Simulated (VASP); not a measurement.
# ScGa3 (Pm-3m) in VASP: single point with PBEsol

Aim: the single point of ScGa3 with PBEsol.

Everything below comes from runs of VASP 6.6.1. Logs are shortened: lines on timing, memory, paths and dates and some standing lists are left out, and cuts for length are marked.

## (1) The cell of the first run

The structure is cubic, space group Pm-3m (No. 221). The conventional cell has a = 4.095 Å, b = 4.095 Å, c = 4.095 Å, α = 90.00°, β = 90.00°, γ = 90.00°. Sc (site symmetry m-3m) has 12 Ga at 2.90 Å within 3.8 Å. Ga (site symmetry 4/mmm) has 4 Sc at 2.90 Å and 8 Ga at 2.90 Å within 3.8 Å.

## (2) Single point, PBEsol

INCAR reads:

```
SYSTEM = ScGa3
ALGO     = Normal         ! electronic algorithm
EDIFF    = 1E-6           ! SCF threshold, eV
ENCUT    = 500            ! plane-wave cutoff, eV
GGA      = PS             ! functional
GGA_COMPAT= .FALSE.      
ISIF     = 2              ! what is computed and relaxed
ISMEAR   = -1             ! smearing method
LASPH    = .TRUE.         ! aspherical terms in the spheres
LCHARG   = .TRUE.         ! write CHGCAR
LELF     = .TRUE.         ! ELF
LREAL    = .FALSE.        ! projectors in reciprocal space
LVHAR    = .TRUE.       
LWAVE    = .FALSE.        ! write WAVECAR
NBANDS   = 33             ! bands
NELM     = 120            ! most SCF steps
PREC     = Accurate       ! precision mode
SIGMA    = 0.1            ! smearing width, eV
```

KPOINTS reads:

```
k-points
0
G
  6 6 6
  0 0 0
```

POSCAR reads:

```
ScGa3
1.0
    4.0950000000      0.0000000000      0.0000000000
    0.0000000000      4.0950000000      0.0000000000
    0.0000000000      0.0000000000      4.0950000000
Sc Ga
1 3
Direct
    0.0000000000      0.0000000000      0.0000000000
    0.0000000000      0.5000000000      0.5000000000
    0.5000000000      0.0000000000      0.5000000000
    0.5000000000      0.5000000000      0.0000000000
```

Potentials or basis: VASP PAW PBE potentials, release 64 (Sc_sv, Ga_d).

Started as:

```console
> cat potpaw_PBE.64/Sc_sv/POTCAR potpaw_PBE.64/Ga_d/POTCAR > POTCAR
> mpirun -np 1 vasp_std > vasp.out
```

OUTCAR:

```text
SYSTEM = ScGa3
   EDIFF = 1E-6
   ENCUT = 500
   GGA = PS
   ISIF = 2
   ISMEAR = -1
   LASPH = .TRUE.
   LREAL = .FALSE.
   NELM = 120
   PREC = Accurate

 ion  position               nearest neighbor table
   1  0.000  0.000  0.000-   2 2.90   3 2.90   4 2.90   2 2.90   3 2.90   2 2.90   4 2.90   2 2.90
                             3 2.90   4 2.90   3 2.90   4 2.90
   2  0.000  0.500  0.500-   1 2.90   3 2.90   4 2.90   1 2.90   4 2.90   1 2.90   3 2.90   1 2.90
                             3 2.90   4 2.90   4 2.90   3 2.90
   3  0.500  0.000  0.500-   1 2.90   2 2.90   4 2.90   1 2.90   4 2.90   2 2.90   4 2.90   4 2.90
                             1 2.90   2 2.90   1 2.90   2 2.90
   4  0.500  0.500  0.000-   1 2.90   2 2.90   3 2.90   2 2.90   3 2.90   1 2.90   3 2.90   3 2.90
                             1 2.90   2 2.90   2 2.90   1 2.90

  LATTYP: Found a simple cubic cell.
 ALAT       =     4.0950000000

  Lattice vectors:

 A1 = (   4.0950000000,   0.0000000000,   0.0000000000)
 A2 = (   0.0000000000,   4.0950000000,   0.0000000000)
 A3 = (   0.0000000000,   0.0000000000,   4.0950000000)

Analysis of symmetry for initial positions (statically):
=====================================================================
 Subroutine PRICEL returns:
 Original cell was already a primitive cell.

 Routine SETGRP: Setting up the symmetry group for a
 simple cubic supercell.

 Subroutine GETGRP returns: Found 48 space group operations
 (whereof 48 operations were pure point group operations)
 out of a pool of 48 trial point group operations.

The static configuration has the point symmetry O_h .

Analysis of symmetry for dynamics (positions and initial velocities):
=====================================================================
 Subroutine PRICEL returns:
 Original cell was already a primitive cell.

 Routine SETGRP: Setting up the symmetry group for a
 simple cubic supercell.

 Subroutine GETGRP returns: Found 48 space group operations
 (whereof 48 operations were pure point group operations)
 out of a pool of 48 trial point group operations.

The dynamic configuration has the point symmetry O_h .

 Subroutine INISYM returns: Found 48 space group operations
 (whereof 48 operations are pure point group operations),
 and found     1 'primitive' translations

----------------------------------------------------------------------------------------

                                     Primitive cell

  volume of cell :      68.6692

  direct lattice vectors                    reciprocal lattice vectors
     4.095000000  0.000000000  0.000000000     0.244200244  0.000000000  0.000000000
     0.000000000  4.095000000  0.000000000     0.000000000  0.244200244  0.000000000
     0.000000000  0.000000000  4.095000000     0.000000000  0.000000000  0.244200244

  length of vectors
     4.095000000  4.095000000  4.095000000     0.244200244  0.244200244  0.244200244

  position of ions in fractional coordinates (direct lattice)
     0.000000000  0.000000000  0.000000000
     0.000000000  0.500000000  0.500000000
     0.500000000  0.000000000  0.500000000
     0.500000000  0.500000000  0.000000000

  ion indices of the primitive-cell ions
   primitive index   ion index
                 1           1
                 2           2
                 3           3
                 4           4

----------------------------------------------------------------------------------------

 KPOINTS: k-points

Automatic generation of k-mesh.
 Grid dimensions read from file:
 generate k-points for:    6    6    6

 Generating k-lattice:

  Cartesian coordinates                     Fractional coordinates (reciprocal lattice)
     0.040700041  0.000000000  0.000000000     0.166666667  0.000000000  0.000000000
     0.000000000  0.040700041  0.000000000     0.000000000  0.166666667  0.000000000
     0.000000000  0.000000000  0.040700041     0.000000000  0.000000000  0.166666667

  Length of vectors
     0.040700041  0.040700041  0.040700041

  Shift w.r.t. Gamma in fractional coordinates (k-lattice)
     0.000000000  0.000000000  0.000000000

 Subroutine IBZKPT returns following result:
 ===========================================

 Found     20 irreducible k-points:

 Following reciprocal coordinates:
            Coordinates               Weight
  0.000000  0.000000  0.000000      1.000000
  0.166667  0.000000  0.000000      6.000000
  0.333333  0.000000  0.000000      6.000000
  0.500000  0.000000  0.000000      3.000000
  0.166667  0.166667  0.000000     12.000000
  0.333333  0.166667  0.000000     24.000000
[... 12 lines left out ...]
  0.500000  0.500000  0.333333      6.000000
  0.500000  0.500000  0.500000      1.000000
   k-points           NKPTS =     20   k-points in BZ     NKDIM =     20   number of bands    NBANDS=     33
   number of dos      NEDOS =    301   number of ions     NIONS =      4
   total plane-waves  NPLWV =  27000
   dimension x,y,z NGX =    30 NGY =   30 NGZ =   30
   dimension x,y,z NGXF=    60 NGYF=   60 NGZF=   60
   ions per type =               1   3
   NGX,Y,Z   is equivalent  to a cutoff of  12.18, 12.18, 12.18 a.u.
   NGXF,Y,Z  is equivalent  to a cutoff of  24.36, 24.36, 24.36 a.u.
 SYSTEM =  ScGa3
   PREC   = accura    normal or accurate (medium, high low for compatibility)
   ISTART =      0    job   : 0-new  1-cont  2-samecut
   ICHARG =      2    charge: 1-file 2-atom 10-const
   ISPIN  =      1    spin polarized calculation?
   LNONCOLLINEAR =      F non collinear calculations
   LSORBIT =      F    spin-orbit coupling
   LASPH  =      T    aspherical Exc in radial PAW
   ENCUT  =  500.0 eV  36.75 Ry    6.06 a.u.   7.47  7.47  7.47*2*pi/ulx,y,z
   NELM   =    120;   NELMIN=  2; NELMDL= -5     # of ELM steps
   EDIFF  = 0.1E-05   stopping-criterion for ELM
   LREAL  =      F    real-space projection
   EDIFFG = 0.1E-04   stopping-criterion for IOM
   NSW    =      0    number of steps for IOM
   IBRION =     -1    ionic relax: 0-MD 1-quasi-New 2-CG
   NFREE  =      0    steps in history (QN), initial steepest desc. (CG)
   ISIF   =      2    stress and relaxation
   ISYM   =      2    0-nonsym 1-usesym 2-fastsym
   POTIM  = 0.5000    time-step for ionic-motion
   TEBEG  =    0.0;   TEEND  =   0.0 temperature during run
   PSTRESS=    0.0 pullay stress
   NELECT =      50.0000    total number of electrons
   NUPDOWN=      -1.0000    fix difference up-down
   EMIN   =  10.00;   EMAX   =-10.00  energy-range for DOS
   EFERMI =   0.00;   METHOD = LEGACY
   ISMEAR =    -1;   SIGMA  =   0.10  broadening in eV -4-tet -1-fermi 0-gaus
   EFERMI_NEDOS =   21; number of points for ismear=-14 and -15
   IALGO  =     38    algorithm
   IMIX   =      4    mixing-type and parameters
     AMIX     =   0.40;   BMIX     =  1.00
     AMIX_MAG =   1.60;   BMIX_MAG =  1.00
  volume/ion in A,a.u.               =      17.17       115.85
  Fermi-wavevector in a.u.,A,eV,Ry     =   1.472802  2.783192 29.513005  2.169145
  Thomas-Fermi vector in A             =   2.587772
   LORBIT       =      0    0 simple, 1 ext, 2 COOP (PROOUT), +10 PAW based schemes
   GGA     = PS    functional components
   LHFCALC =     F    Hartree Fock is set to
   AEXX    =    0.0000 exact exchange contribution
   IVDW    =     0    specifies the selected vdW correction
   LEPSILON=     F    determine dielectric tensor
   LRPA    =     F    only Hartree local field effects (RPA)
 non-spin polarized calculation
  energy-cutoff  :      500.00
  volume of cell :       68.67
 maximum number of plane-waves:      1775
 NGX is ok and might be reduce to    30
   NGX = 15   NGY = 15   NGZ = 15

 number of electron      50.0000070 magnetization

 Free energy of the ion-electron system (eV)
  ---------------------------------------------------
  ext. energy  EPLUGINS =         0.00000000
  ---------------------------------------------------
  free energy    TOTEN  =       -18.89626315 eV

  energy without entropy =      -18.85450352  energy(sigma->0) =      -18.87538333

 E-fermi :   6.3157     XC(G=0): -11.6248

 val. band max:        6.2532408894   @ k =   0.3333   0.3333   0.0000
 cond. band min:       6.5144760661   @ k =   0.5000   0.3333   0.1667
 fundamental gap:      0.2612351767
 Fermi energy:         6.3157008100

 k-point     1 :       0.0000    0.0000    0.0000
  band No.  band energies     occupation
      1     -42.8135      2.00000
      2     -21.5829      2.00000
      3     -21.5829      2.00000
      4     -21.5829      2.00000
      5      -8.7890      2.00000
      6      -8.7620      2.00000
[... 25 lines left out ...]
     32      11.2781      0.00000
     33      11.2781      0.00000

 k-point     2 :       0.1667    0.0000    0.0000
  band No.  band energies     occupation
      1     -42.8132      2.00000
      2     -21.5911      2.00000
      3     -21.5826      2.00000
      4     -21.5826      2.00000
      5      -8.7658      2.00000
      6      -8.7553      2.00000
[... 25 lines left out ...]
     32      11.4948      0.00000
     33      11.4948      0.00000

 k-point     3 :       0.3333    0.0000    0.0000
  band No.  band energies     occupation
      1     -42.8126      2.00000
      2     -21.6076      2.00000
      3     -21.5819      2.00000
      4     -21.5819      2.00000
      5      -8.7407      2.00000
      6      -8.7095      2.00000
[... 25 lines left out ...]
     32      10.8313      0.00000
     33      11.0751      0.00000

 k-point     4 :       0.5000    0.0000    0.0000
  band No.  band energies     occupation
      1     -42.8122      2.00000
      2     -21.6158      2.00000
      3     -21.5816      2.00000
      4     -21.5816      2.00000
      5      -8.7327      2.00000
      6      -8.6716      2.00000
[... 529 lines left out ...]
     32      10.7418      0.00000
     33      13.5763      0.00000

 k-point    19 :       0.5000    0.5000    0.3333
  band No.  band energies     occupation
      1     -42.8102      2.00000
      2     -21.6066      2.00000
      3     -21.6066      2.00000
      4     -21.5990      2.00000
      5      -8.6729      2.00000
      6      -8.6719      2.00000
[... 25 lines left out ...]
     32       9.9488      0.00000
     33      14.9237      0.00000

 k-point    20 :       0.5000    0.5000    0.5000
  band No.  band energies     occupation
      1     -42.8099      2.00000
      2     -21.6052      2.00000
      3     -21.6052      2.00000
      4     -21.6052      2.00000
      5      -8.6869      2.00000
      6      -8.6869      2.00000
[... 25 lines left out ...]
     32       9.9593      0.00000
     33      16.7722      0.00000

------------------------ aborting loop because EDIFF is reached ----------------------------------------

  FORCE on cell =-STRESS in cart. coord.  units (eV):
  Direction    XX          YY          ZZ          XY          YZ          ZX
  --------------------------------------------------------------------------------------
  -------------------------------------------------------------------------------------
  Total       -0.9979854     -0.9979854     -0.9979854     -0.0000000      0.0000000     -0.0000000
  in kB      -23.2848300    -23.2848300    -23.2848300     -0.0000000      0.0000000     -0.0000000
  external PRESSURE =     -23.2848300 kB  Pullay stress =       0.0000000 kB

 VOLUME and BASIS-vectors are now :
 -----------------------------------------------------------------------------
  energy-cutoff  :      500.00
  volume of cell :       68.67
      direct lattice vectors                 reciprocal lattice vectors
     4.095000000  0.000000000  0.000000000     0.244200244  0.000000000  0.000000000
     0.000000000  4.095000000  0.000000000     0.000000000  0.244200244  0.000000000
     0.000000000  0.000000000  4.095000000     0.000000000  0.000000000  0.244200244

 POSITION                                       TOTAL-FORCE (eV/Angst)
 -----------------------------------------------------------------------------------
      0.00000      0.00000      0.00000         0.000000      0.000000      0.000000
      0.00000      2.04750      2.04750         0.000000      0.000000      0.000000
      2.04750      0.00000      2.04750         0.000000      0.000000      0.000000
      2.04750      2.04750      0.00000         0.000000      0.000000      0.000000
 -----------------------------------------------------------------------------------
    total drift:                                0.000000      0.000000     -0.000000

  FREE ENERGIE OF THE ION-ELECTRON SYSTEM (eV)
  ---------------------------------------------------
  free  energy   TOTEN  =       -18.8962631491 eV

  energy  without entropy=      -18.8545035165  energy(sigma->0) =      -18.87538333
```

Run time: 51 s. Hardware: 1 thread of Intel Xeon 8481C, shared host; peak memory 0.19 GiB.

What came out:

| Quantity | Value |
| --- | --- |
| Free energy | -18.8963 eV |
| Pressure | -2.3 GPa |
| Band gap on the k mesh | zero (bands 25 and 26 overlap by 3.41 eV) |

Levels at points of the mesh, in eV from the Fermi level:
| k point | band 21 | band 22 | band 23 | band 24 | band 25 | band 26 | band 27 | band 28 | band 29 | band 30 |
| --- | --- | --- | --- | --- | --- | --- | --- | --- | --- | --- |
| (0.00, 0.00, 0.00) | -3.19 | -3.19 | -1.97 | -1.97 | -1.97 | 1.71 | 1.71 | 1.71 | 2.99 | 3.47 |
| (0.50, 0.00, 0.00) | -8.10 | -1.68 | -1.68 | -1.27 | -1.22 | 1.44 | 1.44 | 1.81 | 1.86 | 2.51 |
| (0.50, 0.50, 0.00) | -6.51 | -6.51 | -4.39 | -0.46 | -0.46 | 1.35 | 1.99 | 2.24 | 2.25 | 3.22 |
| (0.50, 0.50, 0.50) | -5.67 | -5.67 | -4.53 | -3.08 | -3.08 | -3.08 | 2.27 | 2.50 | 2.50 | 3.64 |

Caveat: the PAW data sets were made with another functional, which shifts forces and pressure a little.

The gap in the log of VASP goes by the Fermi energy; the results here count the filled bands.